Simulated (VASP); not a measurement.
# YB6 with LDA: from relaxation to properties, part 5 of 6

Wanted: the relaxed cell of YB6 and its properties. The start is a cell from a database of measured crystal structures.

VASP 6.6.1; LDA; plane waves and PAW (Y_sv, B).

Still holding for the runs below: This run has no spin polarisation. Its electron count is odd, so without a moment it is a metal by construction.

So far. Step 6 (Density of states (LDA)): The finer mesh and the other smearing move the Fermi level by -0.02 eV from the 6×6×6 run, a small shift, which tests the Fermi level alone. Of the states within 0.3 eV of the Fermi level, the largest shares in the PAW spheres are Y d 33 % and B p 23 %. The rest lies in smaller channels or between the spheres. Step 7 (Zone-centre phonons (LDA)): The three acoustic modes lie within 0.2 cm⁻¹ of zero, and all others are real.

The database entry behind the starting cell differs from later determinations by our own check (about 0.3 % long, ideal inner coordinate), so it need not match the best structure at ambient conditions.

## 8. Volume scan with LDA, volume scale 0.94

An equation of state needs energies on both sides of the minimum, all on one mesh and cutoff.

The input, INCAR:

```
SYSTEM = YB6
PREC = Accurate
ENCUT = 420
EDIFF = 1E-06
NELM = 100
ISMEAR = 0
SIGMA = 0.05
LREAL = .FALSE.
ALGO = Normal
GGA = CA
NBANDS = 21
LASPH = .TRUE.
LORBIT = 11
LWAVE = .FALSE.
LCHARG = .FALSE.
KPAR = 4
ISIF = 2
```

The input, POSCAR:

```
YB6
1.0
    3.9604973216      0.0000000000      0.0000000000
    0.0000000000      3.9604973216      0.0000000000
    0.0000000000      0.0000000000      3.9604973216
Y B
1 6
Direct
    0.0000000000      0.0000000000      0.0000000000
    0.1990281892      0.5000000000      0.5000000000
    0.5000000000      0.1990281892      0.5000000000
    0.8009718108      0.5000000000      0.5000000000
    0.5000000000      0.8009718108      0.5000000000
    0.5000000000      0.5000000000      0.1990281892
    0.5000000000      0.5000000000      0.8009718108
```

The input, KPOINTS:

```
Automatic mesh
0
Gamma
6 6 6
0 0 0
```

PAW data sets: Y_sv and B (LDA family, release 64).

The run is started by

```bash
$ mpirun -np 4 vasp_std
```

Output:

```text
[... set-up lines as in an earlier step ...]
 entering main loop
       N       E                     dE             d eps       ncg     rms          rms(c)
DAV:   1     0.704907698887E+02    0.70491E+02   -0.12571E+04   840   0.110E+03
DAV:   2    -0.609394746759E+02   -0.13143E+03   -0.12669E+03  1116   0.244E+02
DAV:   3    -0.649749535682E+02   -0.40355E+01   -0.40135E+01  1211   0.381E+01
DAV:   4    -0.650581905231E+02   -0.83237E-01   -0.83118E-01  1169   0.465E+00
DAV:   5    -0.650596245434E+02   -0.14340E-02   -0.14339E-02  1189   0.554E-01    0.171E+01
DAV:   6    -0.554868518342E+02    0.95728E+01   -0.15258E+01  1087   0.228E+01    0.152E+01
DAV:   7    -0.544799283300E+02    0.10069E+01   -0.77010E+00  1157   0.132E+01    0.143E+01
DAV:   8    -0.548193683753E+02   -0.33944E+00   -0.30262E+00   986   0.943E+00    0.339E+00
DAV:   9    -0.544544039783E+02    0.36496E+00   -0.14094E+00  1002   0.611E+00    0.328E-01
DAV:  10    -0.544572083825E+02   -0.28044E-02   -0.67097E-02  1084   0.148E+00    0.958E-01
DAV:  11    -0.544573505821E+02   -0.14220E-03   -0.16715E-03  1102   0.228E-01    0.458E-01
DAV:  12    -0.544571264781E+02    0.22410E-03   -0.70773E-04  1045   0.149E-01    0.178E-01
DAV:  13    -0.544571074337E+02    0.19044E-04   -0.95180E-05  1104   0.594E-02    0.443E-02
DAV:  14    -0.544571073798E+02    0.53943E-07   -0.28761E-06  1021   0.108E-02
   1 F= -.54457107E+02 E0= -.54456476E+02  d E =-.126251E-02
```

The job ended after 5.6 s (4 MPI ranks of Intel Xeon 6975P-C (Granite Rapids), shared host; peak memory 0.57 GiB).

OUTCAR, selected parts (step 8):

```text
   ENCUT  =  420.0 eV  30.87 Ry    5.56 a.u.   6.62  6.62  6.62*2*pi/ulx,y,z

   NELECT =      29.0000    total number of electrons

 E-fermi :   7.3416

 k-point     1 :       0.0000    0.0000    0.0000
  band No.  band energies     occupation
    ...
     10       0.1009      2.00000
     11       0.1009      2.00000
     12       5.1605      2.00000
     13       5.1605      2.00000
     14       5.1605      2.00000
     15       8.4308      0.00000
     16       8.4308      0.00000
     17       8.4308      0.00000
     18       8.4589      0.00000
     19       8.4589      0.00000
    ...

  Total        5.0559540      5.0559540      5.0559540      0.0000000      0.0000000     -0.0000000
  in kB      130.3960774    130.3960774    130.3960774      0.0000000      0.0000000     -0.0000000
  external PRESSURE =     130.3960774 kB  Pullay stress =       0.0000000 kB

 POSITION                                       TOTAL-FORCE (eV/Angst)
 -----------------------------------------------------------------------------------
      0.00000      0.00000      0.00000         0.000000      0.000000     -0.000000
      0.78825      1.98025      1.98025        -0.262765     -0.000000     -0.000000
      1.98025      0.78825      1.98025         0.000000     -0.262765     -0.000000
      3.17225      1.98025      1.98025         0.262765      0.000000     -0.000000
      1.98025      3.17225      1.98025         0.000000      0.262765     -0.000000
      1.98025      1.98025      0.78825         0.000000     -0.000000     -0.262765
      1.98025      1.98025      3.17225        -0.000000      0.000000      0.262765
 -----------------------------------------------------------------------------------
    total drift:                                0.000000     -0.000000     -0.000000

  FREE ENERGIE OF THE ION-ELECTRON SYSTEM (eV)
  ---------------------------------------------------
  free  energy   TOTEN  =       -54.4571073798 eV

  energy  without entropy=      -54.4558448714  energy(sigma->0) =      -54.45647613

[... 4 parts as in an earlier step ...]

[... 12 further parts left out ...]
```

The scan keeps the cell's shape and the fractional positions fixed.

Numbers from this step:

| Property | Result |
| --- | --- |
| SCF cycles | 14 |
| irreducible k-points | 20 |
| free energy (TOTEN) | -54.4571 eV |
| energy at zero smearing | -54.4565 eV |
| Fermi energy | 7.342 eV |
| pressure | 13.04 GPa |

Force by atom:

```
atom  x (eV/Å)  y (eV/Å)  z (eV/Å)   size
  Y1     0.000     0.000     0.000  0.000
  B2    -0.263     0.000     0.000  0.263
  B3     0.000    -0.263     0.000  0.263
  B4     0.263     0.000     0.000  0.263
  B5     0.000     0.263     0.000  0.263
  B6     0.000     0.000    -0.263  0.263
  B7     0.000     0.000     0.263  0.263
```

The pressure here is 13.04 GPa.

## 9. Volume scan with LDA, volume scale 0.96

INCAR is that of step 8.

Edit POSCAR of step 8 so:

```diff
@@ -2,5 +2,5 @@
 1.0
-    3.9604973216      0.0000000000      0.0000000000
-    0.0000000000      3.9604973216      0.0000000000
-    0.0000000000      0.0000000000      3.9604973216
+    3.9883890668      0.0000000000      0.0000000000
+    0.0000000000      3.9883890668      0.0000000000
+    0.0000000000      0.0000000000      3.9883890668
 Y B
```

KPOINTS is that of step 8.

The run is started by

```bash
$ mpirun -np 4 vasp_std
```

Output:

```text
[... set-up lines as in an earlier step ...]
 entering main loop
       N       E                     dE             d eps       ncg     rms          rms(c)
DAV:   1     0.687356026517E+02    0.68736E+02   -0.12625E+04   840   0.110E+03
DAV:   2    -0.604517042626E+02   -0.12919E+03   -0.12521E+03  1081   0.244E+02
DAV:   3    -0.647896370240E+02   -0.43379E+01   -0.43011E+01  1259   0.383E+01
DAV:   4    -0.648629062659E+02   -0.73269E-01   -0.73163E-01  1179   0.447E+00
DAV:   5    -0.648642975836E+02   -0.13913E-02   -0.13912E-02  1167   0.528E-01    0.166E+01
DAV:   6    -0.555471773123E+02    0.93171E+01   -0.14726E+01  1077   0.227E+01    0.147E+01
DAV:   7    -0.545766992182E+02    0.97048E+00   -0.76084E+00  1152   0.130E+01    0.139E+01
DAV:   8    -0.549176081236E+02   -0.34091E+00   -0.31075E+00  1001   0.938E+00    0.316E+00
DAV:   9    -0.545386516514E+02    0.37896E+00   -0.14053E+00  1012   0.604E+00    0.360E-01
DAV:  10    -0.545451871962E+02   -0.65355E-02   -0.94138E-02  1084   0.149E+00    0.910E-01
DAV:  11    -0.545453658171E+02   -0.17862E-03   -0.18201E-03  1089   0.222E-01    0.464E-01
DAV:  12    -0.545451011741E+02    0.26464E-03   -0.65243E-04  1081   0.144E-01    0.203E-01
DAV:  13    -0.545450761297E+02    0.25044E-04   -0.12921E-04  1062   0.685E-02    0.342E-02
DAV:  14    -0.545450766818E+02   -0.55205E-06   -0.65471E-06  1072   0.150E-02
   1 F= -.54545077E+02 E0= -.54544447E+02  d E =-.125942E-02
```

Run time: 4.8 s. Hardware: 4 MPI ranks; peak memory 0.58 GiB.

From OUTCAR (step 9):

```text
   ENCUT  =  420.0 eV  30.87 Ry    5.56 a.u.   6.66  6.66  6.66*2*pi/ulx,y,z

   NELECT =      29.0000    total number of electrons

 E-fermi :   7.1670

 k-point     1 :       0.0000    0.0000    0.0000
  band No.  band energies     occupation
    ...
     10      -0.0175      2.00000
     11      -0.0175      2.00000
     12       5.0235      2.00000
     13       5.0235      2.00000
     14       5.0235      2.00000
     15       8.2485      0.00000
     16       8.2485      0.00000
     17       8.2576      0.00000
     18       8.2576      0.00000
     19       8.2576      0.00000
    ...

  Total        3.2822454      3.2822454      3.2822454     -0.0000000     -0.0000000      0.0000000
  in kB       82.8875062     82.8875062     82.8875062     -0.0000000     -0.0000000      0.0000000
  external PRESSURE =      82.8875062 kB  Pullay stress =       0.0000000 kB

 POSITION                                       TOTAL-FORCE (eV/Angst)
 -----------------------------------------------------------------------------------
      0.00000      0.00000      0.00000         0.000000     -0.000000      0.000000
      0.79380      1.99419      1.99419        -0.170036     -0.000000      0.000000
      1.99419      0.79380      1.99419         0.000000     -0.170036      0.000000
      3.19459      1.99419      1.99419         0.170036     -0.000000      0.000000
      1.99419      3.19459      1.99419         0.000000      0.170036      0.000000
      1.99419      1.99419      0.79380         0.000000     -0.000000     -0.170036
      1.99419      1.99419      3.19459         0.000000     -0.000000      0.170036
 -----------------------------------------------------------------------------------
    total drift:                                0.000000     -0.000000     -0.000000

  FREE ENERGIE OF THE ION-ELECTRON SYSTEM (eV)
  ---------------------------------------------------
  free  energy   TOTEN  =       -54.5450766818 eV

  energy  without entropy=      -54.5438172591  energy(sigma->0) =      -54.54444697

[... 4 parts as in an earlier step ...]

[... 12 further parts left out ...]
```

This step gave:

```yaml
free_energy_toten: -54.5451 eV
energy_at_zero_smearing: -54.5444 eV
fermi_energy: 7.167 eV
pressure: 8.289 GPa
```

Force by atom:

| atom | x (eV/Å) | y (eV/Å) | z (eV/Å) | size |
| --- | --- | --- | --- | --- |
| Y1 | 0.000 | 0.000 | 0.000 | 0.000 |
| B2 | -0.170 | 0.000 | 0.000 | 0.170 |
| B3 | 0.000 | -0.170 | 0.000 | 0.170 |
| B4 | 0.170 | 0.000 | 0.000 | 0.170 |
| B5 | 0.000 | 0.170 | 0.000 | 0.170 |
| B6 | 0.000 | 0.000 | -0.170 | 0.170 |
| B7 | 0.000 | 0.000 | 0.170 | 0.170 |

The pressure falls from 13.04 to 8.29 GPa.

The run ends at a pressure of 8.29 GPa, with forces up to 0.17 eV/Å.

## 10. Volume scan with LDA, volume scale 0.98

INCAR is that of step 9.

Edit POSCAR of step 9 so:

```diff
@@ -2,5 +2,5 @@
 1.0
-    3.9883890668      0.0000000000      0.0000000000
-    0.0000000000      3.9883890668      0.0000000000
-    0.0000000000      0.0000000000      3.9883890668
+    4.0158960675      0.0000000000      0.0000000000
+    0.0000000000      4.0158960675      0.0000000000
+    0.0000000000      0.0000000000      4.0158960675
 Y B
```

KPOINTS is that of step 9.

The run is started by

```bash
$ mpirun -np 4 vasp_std
```

Output:

```text
[... set-up lines as in an earlier step ...]
 entering main loop
       N       E                     dE             d eps       ncg     rms          rms(c)
DAV:   1     0.747879601814E+02    0.74788E+02   -0.12803E+04   840   0.110E+03
DAV:   2    -0.601888749894E+02   -0.13498E+03   -0.13103E+03  1086   0.243E+02
DAV:   3    -0.645816561542E+02   -0.43928E+01   -0.43360E+01  1312   0.390E+01
DAV:   4    -0.646457086951E+02   -0.64053E-01   -0.63953E-01  1168   0.403E+00
[...]
DAV:  12    -0.545956888199E+02    0.27742E-03   -0.81496E-04  1035   0.154E-01    0.187E-01
DAV:  13    -0.545956647088E+02    0.24111E-04   -0.12054E-04  1072   0.647E-02    0.453E-02
DAV:  14    -0.545956652871E+02   -0.57826E-06   -0.44939E-06  1037   0.128E-02
   1 F= -.54595665E+02 E0= -.54595036E+02  d E =-.125822E-02
```

The job ended after 4.6 s (4 MPI ranks; peak memory 0.57 GiB).

OUTCAR, selected parts (step 10):

```text
  Total        1.6029922      1.6029922      1.6029922      0.0000000     -0.0000000     -0.0000000
  in kB       39.6546940     39.6546940     39.6546940      0.0000000     -0.0000000     -0.0000000
  external PRESSURE =      39.6546940 kB  Pullay stress =       0.0000000 kB

 POSITION                                       TOTAL-FORCE (eV/Angst)
 -----------------------------------------------------------------------------------
      0.00000      0.00000      0.00000         0.000000     -0.000000     -0.000000
      0.79928      2.00795      2.00795        -0.083842     -0.000000     -0.000000
      2.00795      0.79928      2.00795         0.000000     -0.083842     -0.000000
      3.21662      2.00795      2.00795         0.083842      0.000000     -0.000000
      2.00795      3.21662      2.00795        -0.000000      0.083842     -0.000000
      2.00795      2.00795      0.79928        -0.000000     -0.000000     -0.083842
      2.00795      2.00795      3.21662         0.000000      0.000000      0.083842
 -----------------------------------------------------------------------------------
    total drift:                                0.000000     -0.000000     -0.000000

  FREE ENERGIE OF THE ION-ELECTRON SYSTEM (eV)
  ---------------------------------------------------
  free  energy   TOTEN  =       -54.5956652871 eV

  energy  without entropy=      -54.5944070720  energy(sigma->0) =      -54.59503618

[... 1 part as in an earlier step ...]

[... 2 further parts left out ...]
[key lines of the parts left out:]
E-fermi :   6.9981
```

The pressure falls from 8.29 to 3.97 GPa.

The run ends at a pressure of 3.97 GPa, with forces up to 0.084 eV/Å.

## 11. Volume scan with LDA, volume scale 1

INCAR is that of step 10.

Edit POSCAR of step 10 so:

```diff
@@ -2,5 +2,5 @@
 1.0
-    4.0158960675      0.0000000000      0.0000000000
-    0.0000000000      4.0158960675      0.0000000000
-    0.0000000000      0.0000000000      4.0158960675
+    4.0430313235      0.0000000000      0.0000000000
+    0.0000000000      4.0430313235      0.0000000000
+    0.0000000000      0.0000000000      4.0430313235
 Y B
```

KPOINTS is that of step 10.

The run is started by

```bash
$ mpirun -np 4 vasp_std
```

Output:

```text
[... set-up lines as in an earlier step ...]
 entering main loop
       N       E                     dE             d eps       ncg     rms          rms(c)
[... 16 cycles as in an earlier step ...]
   1 F= -.54612144E+02 E0= -.54611515E+02  d E =-.125868E-02
```

Run time: 6.2 s. Hardware: 4 MPI ranks; peak memory 0.58 GiB.

Parts of OUTCAR (step 11):

```text
[... 6 parts as in an earlier step ...]

[... 1 further part left out ...]
[key lines of the parts left out:]
E-fermi :   6.8346
```

The pressure falls from 3.97 to 0.00 GPa.

The run ends at a pressure of 0.00 GPa, with forces up to 5.2e-4 eV/Å.

## 12. Volume scan with LDA, volume scale 1.02

INCAR is that of step 11.

Edit POSCAR of step 11 so:

```diff
@@ -2,5 +2,5 @@
 1.0
-    4.0430313235      0.0000000000      0.0000000000
-    0.0000000000      4.0430313235      0.0000000000
-    0.0000000000      0.0000000000      4.0430313235
+    4.0698071457      0.0000000000      0.0000000000
+    0.0000000000      4.0698071457      0.0000000000
+    0.0000000000      0.0000000000      4.0698071457
 Y B
```

KPOINTS is that of step 11.

The run is started by

```bash
$ mpirun -np 4 vasp_std
```

Output:

```text
[... set-up lines as in an earlier step ...]
 entering main loop
       N       E                     dE             d eps       ncg     rms          rms(c)
DAV:   1     0.675834716644E+02    0.67583E+02   -0.12445E+04   840   0.109E+03
DAV:   2    -0.595117683964E+02   -0.12710E+03   -0.12256E+03  1078   0.237E+02
DAV:   3    -0.640770318448E+02   -0.45653E+01   -0.44734E+01  1251   0.386E+01
DAV:   4    -0.641545796454E+02   -0.77548E-01   -0.77293E-01  1166   0.448E+00
[...]
DAV:  12    -0.545974263460E+02    0.38948E-03   -0.10108E-03  1089   0.168E-01    0.213E-01
DAV:  13    -0.545973908723E+02    0.35474E-04   -0.18472E-04  1015   0.775E-02    0.505E-02
DAV:  14    -0.545973917940E+02   -0.92169E-06   -0.85290E-06  1045   0.173E-02
   1 F= -.54597392E+02 E0= -.54596761E+02  d E =-.126101E-02
```

Run time: 5.6 s. Hardware: 4 MPI ranks; peak memory 0.56 GiB.

From OUTCAR (step 12):

```text
  Total       -1.5106908     -1.5106908     -1.5106908     -0.0000000      0.0000000     -0.0000000
  in kB      -35.9058056    -35.9058056    -35.9058056     -0.0000000      0.0000000     -0.0000000
  external PRESSURE =     -35.9058056 kB  Pullay stress =       0.0000000 kB

 POSITION                                       TOTAL-FORCE (eV/Angst)
 -----------------------------------------------------------------------------------
      0.00000      0.00000      0.00000         0.000000      0.000000      0.000000
      0.81001      2.03490      2.03490         0.073471      0.000000      0.000000
      2.03490      0.81001      2.03490         0.000000      0.073471      0.000000
      3.25980      2.03490      2.03490        -0.073471      0.000000      0.000000
      2.03490      3.25980      2.03490         0.000000     -0.073471      0.000000
      2.03490      2.03490      0.81001         0.000000      0.000000      0.073471
      2.03490      2.03490      3.25980         0.000000      0.000000     -0.073471
 -----------------------------------------------------------------------------------
    total drift:                                0.000000     -0.000000     -0.000000

  FREE ENERGIE OF THE ION-ELECTRON SYSTEM (eV)
  ---------------------------------------------------
  free  energy   TOTEN  =       -54.5973917940 eV

  energy  without entropy=      -54.5961307849  energy(sigma->0) =      -54.59676129

[... 1 part as in an earlier step ...]

[... 2 further parts left out ...]
[key lines of the parts left out:]
E-fermi :   6.6759
```

The pressure falls from 0.00 to -3.59 GPa.

The run ends at a pressure of -3.59 GPa, with forces up to 0.073 eV/Å.

## 13. Volume scan with LDA, volume scale 1.04

INCAR is that of step 12.

Edit POSCAR of step 12 so:

```diff
@@ -2,5 +2,5 @@
 1.0
-    4.0698071457      0.0000000000      0.0000000000
-    0.0000000000      4.0698071457      0.0000000000
-    0.0000000000      0.0000000000      4.0698071457
+    4.0962352053      0.0000000000      0.0000000000
+    0.0000000000      4.0962352053      0.0000000000
+    0.0000000000      0.0000000000      4.0962352053
 Y B
```

KPOINTS is that of step 12.

The run is started by

```bash
$ mpirun -np 4 vasp_std
```

Output:

```text
[... set-up lines as in an earlier step ...]
 entering main loop
       N       E                     dE             d eps       ncg     rms          rms(c)
DAV:   1     0.672747871193E+02    0.67275E+02   -0.12383E+04   840   0.109E+03
DAV:   2    -0.596777610586E+02   -0.12695E+03   -0.12286E+03  1110   0.236E+02
DAV:   3    -0.638190713398E+02   -0.41413E+01   -0.41109E+01  1299   0.374E+01
DAV:   4    -0.638841215285E+02   -0.65050E-01   -0.64634E-01  1150   0.402E+00
[...]
DAV:  12    -0.545543027028E+02    0.24359E-03   -0.74980E-04  1081   0.145E-01    0.155E-01
DAV:  13    -0.545542829764E+02    0.19726E-04   -0.11063E-04  1093   0.604E-02    0.364E-02
DAV:  14    -0.545542834830E+02   -0.50657E-06   -0.41085E-06  1002   0.115E-02
   1 F= -.54554283E+02 E0= -.54553651E+02  d E =-.126540E-02
```

Wall time 4.6 s (4 MPI ranks); peak memory 0.55 GiB; 16 s of CPU time.

(Continued in part 6 of 6.)

[Lines on the potential files, build, host, timing and source positions are cut from VASP's logs without a mark.]

[Logs are printed without paths, hosts, clocks, repeated set-up lines and the standing remarks that a program may print on its own settings, such as how far it seeks lower states.]

[Hosts, paths, dates, database ids (printed as entryN), source tags and the programs' standing remarks are cut or masked in the printed files.]

[A measured line is paired with the nearest computed mode of its activity, which favours agreement.]

[In band tables of VASP the shares of atoms and orbitals are scaled to a sum of 1 inside the atoms' spheres.]
